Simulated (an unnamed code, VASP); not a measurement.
# Cross-check of SrNbO3 between VASP and the unnamed code, part 2 of 2

Aim: how closely do two programs agree when they are given the same cell, functional and k mesh? The cell is taken from a series of VASP runs on this material, whose earlier steps may have relaxed, scaled or displaced it; both programs get it as it stands.

VASP 6.6.1 and the unnamed code.

So far: Starting point; VASP: relaxation of cell and atoms, r2SCAN with rVV10.

**3. The unnamed code: relaxation of cell and atoms, r2SCAN with rVV10**

Level of this step: the unnamed code beside VASP: Kohn-Sham DFT, plane waves, r2SCAN with rVV10 (unnamed code).

The unnamed code runs on its default PAW (the set named soft_2) files.

The same cell, functional, mesh and smearing now go to the unnamed code, which takes its cutoff from its data sets.

Contents of input.yaml:

```yaml
crystal:
  lattice:
    - [4.0287358964, 0.0, 0.0]
    - [0.0, 4.0287358964, 0.0]
    - [0.0, 0.0, 4.0287358964]
  atoms:
    - { symbol: Nb, position: [0.0, 0.0, 0.0] }
    - { symbol: Sr, position: [0.5, 0.5, 0.5] }
    - { symbol: O, position: [0.5, 0.0, 0.0] }
    - { symbol: O, position: [0.0, 0.0, 0.5] }
    - { symbol: O, position: [0.0, 0.5, 0.0] }
hamiltonian:
  xc: r2scan
  pseudopotentials: { kind: paw }
  dispersion: rvv10
kpoints:
  mp_grid: { grid: [8, 8, 8] }
scf:
  occupations: { method: methfessel_paxton, width: 0.15 }
relax:
  f_tol: 0.01
  max_steps: 60
  cell: { stress_tol: 0.05 }
output:
  forces: true
  stress: true
  write_density: true
  write_potential: true
  elf: true
  volumetric_format: npy
```

Started as:

```bash
$ dft run input.yaml --threads 4 --pin off --max-ram 9216MiB --backend cpu --events-out ev --progress --plain --runs-dir out
```

Numbers of over 12 decimals in the logs are rounded to 6 here.

The program printed:

```text
Engine: dft, aarch64-unknown-linux-gnu
Pseudopotentials: kind: paw
Pseudopotential: Nb, paw, valence charge 13, recommended cutoff 500 eV (meta_gga), Nb.paw
Pseudopotential: Sr, paw, valence charge 10, recommended cutoff 500 eV (meta_gga), Sr.paw
Pseudopotential: O, paw, valence charge 6, recommended cutoff 500 eV (meta_gga), O.paw
Functional definition: r2SCAN+rVV10
  parameter k0 = 0.174
  parameter k1 = 0.065
  parameter a1 = 4.9479
  exchange = r2scan_x(k0 = k0, k1 = k1, a1 = a1)
  correlation = r2scan_c + rvv10(11.95, 0.0093)
Crystal: 5 atoms, lattice volume = 65.389 Å³
Basis set: ecut = 500 eV, 1647 PW (Γ), exchange–correlation on 144×144×144 points (64 copies of the dense FFT grid, shifted against one another)
Bands: 26, of which v1, the nominal top of the filled ones, is band 21 counted from 1 (20 counted from 0)
Symmetry: 48 space group operations
Space group: Pm-3m (ITA 221), of the structure as read, at distance tolerance 4.0e-5 Å
k-points: 35 of 512
Non-local potential: Nb, projectors of the file, l = 0: 3, l = 1: 2, l = 2: 2, l = 3: 1
Non-local potential: Sr, projectors of the file, l = 0: 3, l = 1: 2, l = 2: 2
Non-local potential: O, projectors of the file, l = 0: 2, l = 1: 2, l = 2: 1
PAW form: soft (Blöchl's): semilocal exchange-correlation on the pseudo side does not see the compensation charge
rVV10 density: all electrons in the spheres
PAW frozen core: Nb, regenerated for the run's functional (the file was generated under x = pbe(κ = 0.804, μ = 0.219515), c = pbe(β = 0.066725))
PAW frozen core: Sr, regenerated for the run's functional (the file was generated under x = pbe(κ = 0.804, μ = 0.219515), c = pbe(β = 0.066725))
PAW frozen core: O, regenerated for the run's functional (the file was generated under x = pbe(κ = 0.804, μ = 0.219515), c = pbe(β = 0.066725))
PAW one-centre angular grid: Nb, 590 points (default); XC on 160 Gauss nodes
PAW one-centre angular grid: Sr, 302 points (default); XC on 160 Gauss nodes
PAW one-centre angular grid: O, 302 points (default); XC on 160 Gauss nodes
Initial density: superposition of atomic densities (neutral atoms: chi_scale 0, normalization atom), corrected by the library's trained network
Initial wavefunctions: pseudopotential atomic-orbital guess
Functional: x = r2scan, c = r2scan + rvv10(b = 11.95, C = 0.0093); τ floored in thin density (d = 2e-4 eV/Å³)
SCF iter   1: F=—  HF=-9828.392198 eV  |F-HF|=—  |Δ(HF+E_count)|=         —  Δρ=1.06e-2  dr2=8.98e-2  dr2_τ=2.30e-1  ethr=1.77e-3  ⟨swp⟩=7.4  Hψ=4661  notcnv=0
preconditioner: auto → Resta (q_TF=auto, 2.524 Å⁻¹)  ε∞=4.2  [insulator: Δε(μ)=0.113 eV  Ē_g=14.391 eV  σ=0.150 eV  W_gap=0.57  n_scr=18 (ndim 8)  ℏωp=25.6 eV  f_vac=0.001  D(μ)=2.03/eV (n_scr^D=18)  ε∞_Penn≈4.2]
SCF iter   2: F=—  HF=-9828.483235 eV  |F-HF|=—  |Δ(HF+E_count)|=   9.10e-2  S|Δr|=    0.00e0  Δρ=5.43e-3  dr2=7.34e-3  dr2_τ=3.91e-3  ethr=2.19e-4  ⟨swp⟩=2.0  Hψ=1881  notcnv=0  defer=36
SCF iter   3: F=—  HF=-9828.482592 eV  |F-HF|=—  |Δ(HF+E_count)|=   6.42e-4  S|Δr|=    0.00e0  Δρ=2.09e-3  dr2=1.59e-3  dr2_τ=2.03e-4  ethr=1.79e-5  ⟨swp⟩=2.4  Hψ=1593  notcnv=0  defer=36
SCF iter   4: F=—  HF=-9828.482496 eV  |F-HF|=—  |Δ(HF+E_count)|=   9.65e-5  S|Δr|=    0.00e0  Δρ=4.41e-4  dr2=7.39e-5  dr2_τ=1.34e-5  ethr=3.87e-6  ⟨swp⟩=2.8  Hψ=1597  notcnv=0  defer=36
SCF iter   5: F=—  HF=-9828.482516 eV  |F-HF|=—  |Δ(HF+E_count)|=   1.99e-5  S|Δr|=    0.00e0  Δρ=8.81e-5  dr2=4.78e-6  dr2_τ=5.43e-7  ethr=1.80e-7  ⟨swp⟩=2.7  Hψ=1666  notcnv=0  defer=36
SCF iter   6: F=—  HF=-9828.482517 eV  |F-HF|=—  |Δ(HF+E_count)|=   7.91e-7  S|Δr|=    0.00e0  Δρ=2.57e-5  dr2=4.22e-7  dr2_τ=5.30e-8  ethr=1.17e-8  ⟨swp⟩=2.0  Hψ=1438  notcnv=0  defer=36
SCF iter   7: F=-9828.482517 eV  HF=-9828.482517 eV  |F-HF|=7.36e-9  |Δ(HF+E_count)|=   1.24e-8  S|Δr|=    0.00e0  Δρ=5.84e-6  dr2=2.09e-8  dr2_τ=6.78e-10  ethr=2.44e-10  ⟨swp⟩=9.6  Hψ=6176  notcnv=0
SCF 1 converged in 7 iterations: F = -9828.482517 eV  dr2 = 2.09e-8
  greatest PAW one-centre occupation: 1.001 electrons in one spin orbital (limit 2), on the Nb atom at site 0 (counted from 0), in its partial waves of l = 0
relax step   1: F+E_penalty+E_count = -9828.48251670 eV  Δ(F+E_penalty+E_count) = +0.000e0 eV  max|allowed force component| = 8.480e-30 eV/Å  Δτ_max = 0.0000 Å  P = -0.191 GPa  Ω = 65.389 Å³  (7 SCF iters, dr2 threshold 1.00e-7 eV, accepted)
[...]
relax step   2: F+E_penalty+E_count = -9828.48259045 eV  Δ(F+E_penalty+E_count) = -7.376e-5 eV  max|allowed force component| = 1.036e-29 eV/Å  Δτ_max = 0.0000 Å  P = +0.051 GPa  Ω = 65.308 Å³  energy of the carried Pulay correction = +3.806e-5 eV  (5 SCF iters, dr2 threshold 9.09e-8 eV, accepted)
[...]
relax step   3: F+E_penalty+E_count = -9828.48258518 eV  Δ(F+E_penalty+E_count) = +5.276e-6 eV  max|allowed force component| = 1.504e-29 eV/Å  Δτ_max = 0.0000 Å  P = -0.000 GPa  Ω = 65.325 Å³  energy of the carried Pulay correction = +3.006e-5 eV  (4 SCF iters, dr2 threshold 6.45e-9 eV, accepted)
[...]
relax step   4: F+E_penalty+E_count = -9828.48256148 eV  Δ(F+E_penalty+E_count) = +2.370e-5 eV  max|allowed force component| = 1.241e-29 eV/Å  Δτ_max = 0.0000 Å  P = -0.000 GPa  Ω = 65.325 Å³  stress off target by 2.19e-5 GPa  SCF on the basis re-selected at this cell (its energy is not comparable with the rows above)  (4 SCF iters)
basis re-selected at this cell: Δ(F+E_penalty+E_count) = +2.370e-5 eV, ΔP = +0.000 GPa vs the last step (what re-selecting the basis moved, of the pressure what is left beyond the Pulay correction that the steps carried, after the strain that the cell walked since its last selection, with what the two solves' SCF thresholds leave and, on support functions, any second-order correction that the steps lacked; it is no m [...]
SCF converged after 4 iterations
Stability not checked: this state was not tested for a lower state beside it, because cold or Methfessel-Paxton smearing, or corrected tetrahedra, fill the levels in a way that the test cannot read (fill_not_monotonic; see scf.lower_state_search)
Free energy (F): -9828.482561 eV
Harris-Foulkes:  -9828.482561 eV  (|F-HF|=3.46e-11)
Internal energy: -9828.481090 eV  (E = F + TS)
E sigma→0 (E₀):  -9828.482194 eV
Entropy (-TS):   -0.001471 eV (-0.294 meV/atom)
Fermi energy:    13.942831 eV
--- Per-component energies (eV) ---
  E_band       = -193.294744
  E_kinetic    = 1172.078370
  E_local      = -2437.677737  (includes V_loc(G=0)·N_el)
  E_nonlocal   = 458.947824
  E_hartree    = 781.147967
  E_xc         = -552.886086
  E_vxc        = -734.568537  (∫ρ·V_xc dr)
  E_paw        = -6284.584082  (= ΣΔE_a)
  E_vpaw       = -258.876114  (= ΣTr[D̂ρ^β])
  E_aug_tail   = 0.002272  (compensation charges beyond the density's cutoff)
  E_vtau       = 44.503184  (kinetic-family band-sum trace: ∫τ·v_τ [+ j·A + Jᵃ·Aᵃ] dr)
  E_ewald      = -2965.075329
  E_core_change = -0.434290  (= ΣΔE_core)
  E_smearing   = -0.001471  (= −TS)
  E_closure    = -0.000000  (closes the sum)
  Σ components = -9828.482561   (vs F -9828.482561, Δ=0.00e0)
--- Forces (eV/Å), atoms counted from 1 ---
  atom   1  Nb     0.00000000     0.00000000    -0.00000000
  atom   2  Sr     0.00000000     0.00000000     0.00000000
  atom   3  O      0.00000000     0.00000000     0.00000000
  atom   4  O      0.00000000    -0.00000000     0.00000000
  atom   5  O      0.00000000     0.00000000     0.00000000
  max |Σ_I F_I| component: 4.31e-29 eV/Å
--- Stress (GPa, compression-positive) ---
       -0.000022      -0.000000       0.000000
        0.000000      -0.000022       0.000000
        0.000000       0.000000      -0.000022
  P = ⅓ Tr σ = -0.0000 GPa (-0.000 kbar)
--- Band table (eV; the first three rows and the last of 35) ---
  k-point 0: bands = [... 17 lower, 9.2508, 9.2508, 9.2508, 12.5578, 12.5578, 12.5578, 15.5510, 15.5510, ... 1 higher]
  k-point 1: bands = [... 17 lower, 8.7391, 9.1877, 9.1877, 12.5957, 12.9676, 12.9676, 15.7802, 15.7991, ... 1 higher]
  k-point 2: bands = [... 17 lower, 8.1691, 9.1031, 9.1031, 12.6913, 13.8840, 13.8840, 16.3640, 16.3994, ... 1 higher]
  k-point 34: bands = [... 17 lower, 9.6686, 9.6686, 9.6686, 16.4841, 16.4841, 16.4841, 16.9681, 16.9681, ... 1 higher]
--- Relaxed structure (3 steps of the walk, 3 accepted, 1 SCFs on fresh bases) ---
  F+E_penalty+E_count = -9828.48256148 eV   max|allowed force component| = 1.241e-29 eV/Å   (the final SCF, on the basis selected at the relaxed cell)
  cell:  # Å, volume = 65.3248 Å³
    - [4.027411, 0, 0.0]
    - [0, 4.027411, 0.0]
    - [0.0, 0.0, 4.027411]
  atoms:
    - { symbol: Nb, position: [0, 0, 0] }
    - { symbol: Sr, position: [0.500000, 0.500000, 0.500000] }
    - { symbol: O, position: [0.500000, 0, 0] }
    - { symbol: O, position: [0, 0, 0.500000] }
    - { symbol: O, position: [0, 0.500000, 0] }
```

Wall time 12 s (4 threads of Arm Neoverse V1, shared host); peak memory 0.65 GiB.

**4. Differences**

Known differences besides the potentials themselves: VASP keeps PBE cores, the unnamed code makes them for the functional; both relaxations stop at a tolerance, which leaves soft axes loose, and VASP keeps its plane-wave basis; the cutoff is 500 eV in the unnamed code and 520 eV in VASP; the unnamed code adds a Pulay correction to the stress that steers its cell, VASP none. Total energies have different zeros and are not compared.

Compared:

```
                                         quantity  unnamed  VASP  difference
                                      volume (Å³)   65.32  65.41     -0.13 %
edge a after relaxation, in the typed setting (Å)   4.027  4.029     -0.04 %
```

The walks stopped with 0.00 GPa left in the unnamed code and 0.01 GPa in VASP; each walk ends within a tolerance, so the volume difference is uncertain by about these residues over the bulk modulus, most in soft cells.

**5. What came out**

| Quantity | Value |
| --- | --- |
| difference in volume (relaxation of cell and atoms, r2SCAN with rVV10) | -0.13 % |

What this shows: The difference in volume is -0.13 % (relaxation of cell and atoms, r2SCAN with rVV10), within the 1.2 % picked in this series as the mark of a large difference, as far as the stopping tolerances let one tell. How closely two codes agree says nothing of how well the functional describes the real material.

[Lines on the potential files, build, host, timing and source positions are cut from VASP's logs without a mark.]

[Logs are printed without paths, hosts, clocks, repeated set-up lines and the standing remarks that a program may print on its own settings, such as how far it seeks lower states.]

[Hosts, paths, dates, database ids (printed as entryN), source tags and the programs' standing remarks are cut or masked in the printed files.]
